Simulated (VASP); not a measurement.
A run of VASP 6.6.1 is set up as follows.

INCAR

```
ALGO = Fast ; EDIFF = 1E-7
ENCUT = 520 ; GGA = PS
ISIF = 2 ; ISMEAR = 0
LASPH = True ; LCHARG = True
LELF = True ; LREAL = False
LVHAR = True ; LWAVE = False
NBANDS = 34 ; NELM = 100
PREC = Accurate ; SIGMA = 0.1
```

KPOINTS

```
k-points
0
Gamma
  12 12 12
```

Contents of POSCAR:

```
PtW3
1.0
    0.0000000000      3.0328454793      3.0328454793
    3.0328454793      0.0000000000      3.0328454793
    3.0328454793      3.0328454793      0.0000000000
Pt W
1 3
Direct
    0.0000000000      0.0000000000      0.0000000000
    0.2500000000      0.2500000000      0.2500000000
    0.7500000000      0.7500000000      0.7500000000
    0.5000000000      0.5000000000      0.5000000000
```

Potentials or basis: VASP PAW PBE potentials, release 64 (Pt, W_sv).

The run is started by

```console
$ cat potpaw_PBE.64/Pt/POTCAR potpaw_PBE.64/W_sv/POTCAR > POTCAR
$ mpirun -np 1 vasp_std > vasp.out
```

What does it give for the pressure?

46.7 GPa.

Predict the band gap on the k mesh.

none (metal or under the smearing width).

Caveat: so large a pressure means that the cell lies far from this level's equilibrium, or that cutoff or potentials fall short; the potentials were made for another functional, which shifts forces and pressure. Spin-orbit coupling is left out, which matters for the levels of Pt, W.

Cost: the PBEsol single point behind this (4 atoms in its input) took 92 s on one MPI rank of AMD EPYC 9R45 (Zen 5). The host was shared, so the time is rough.
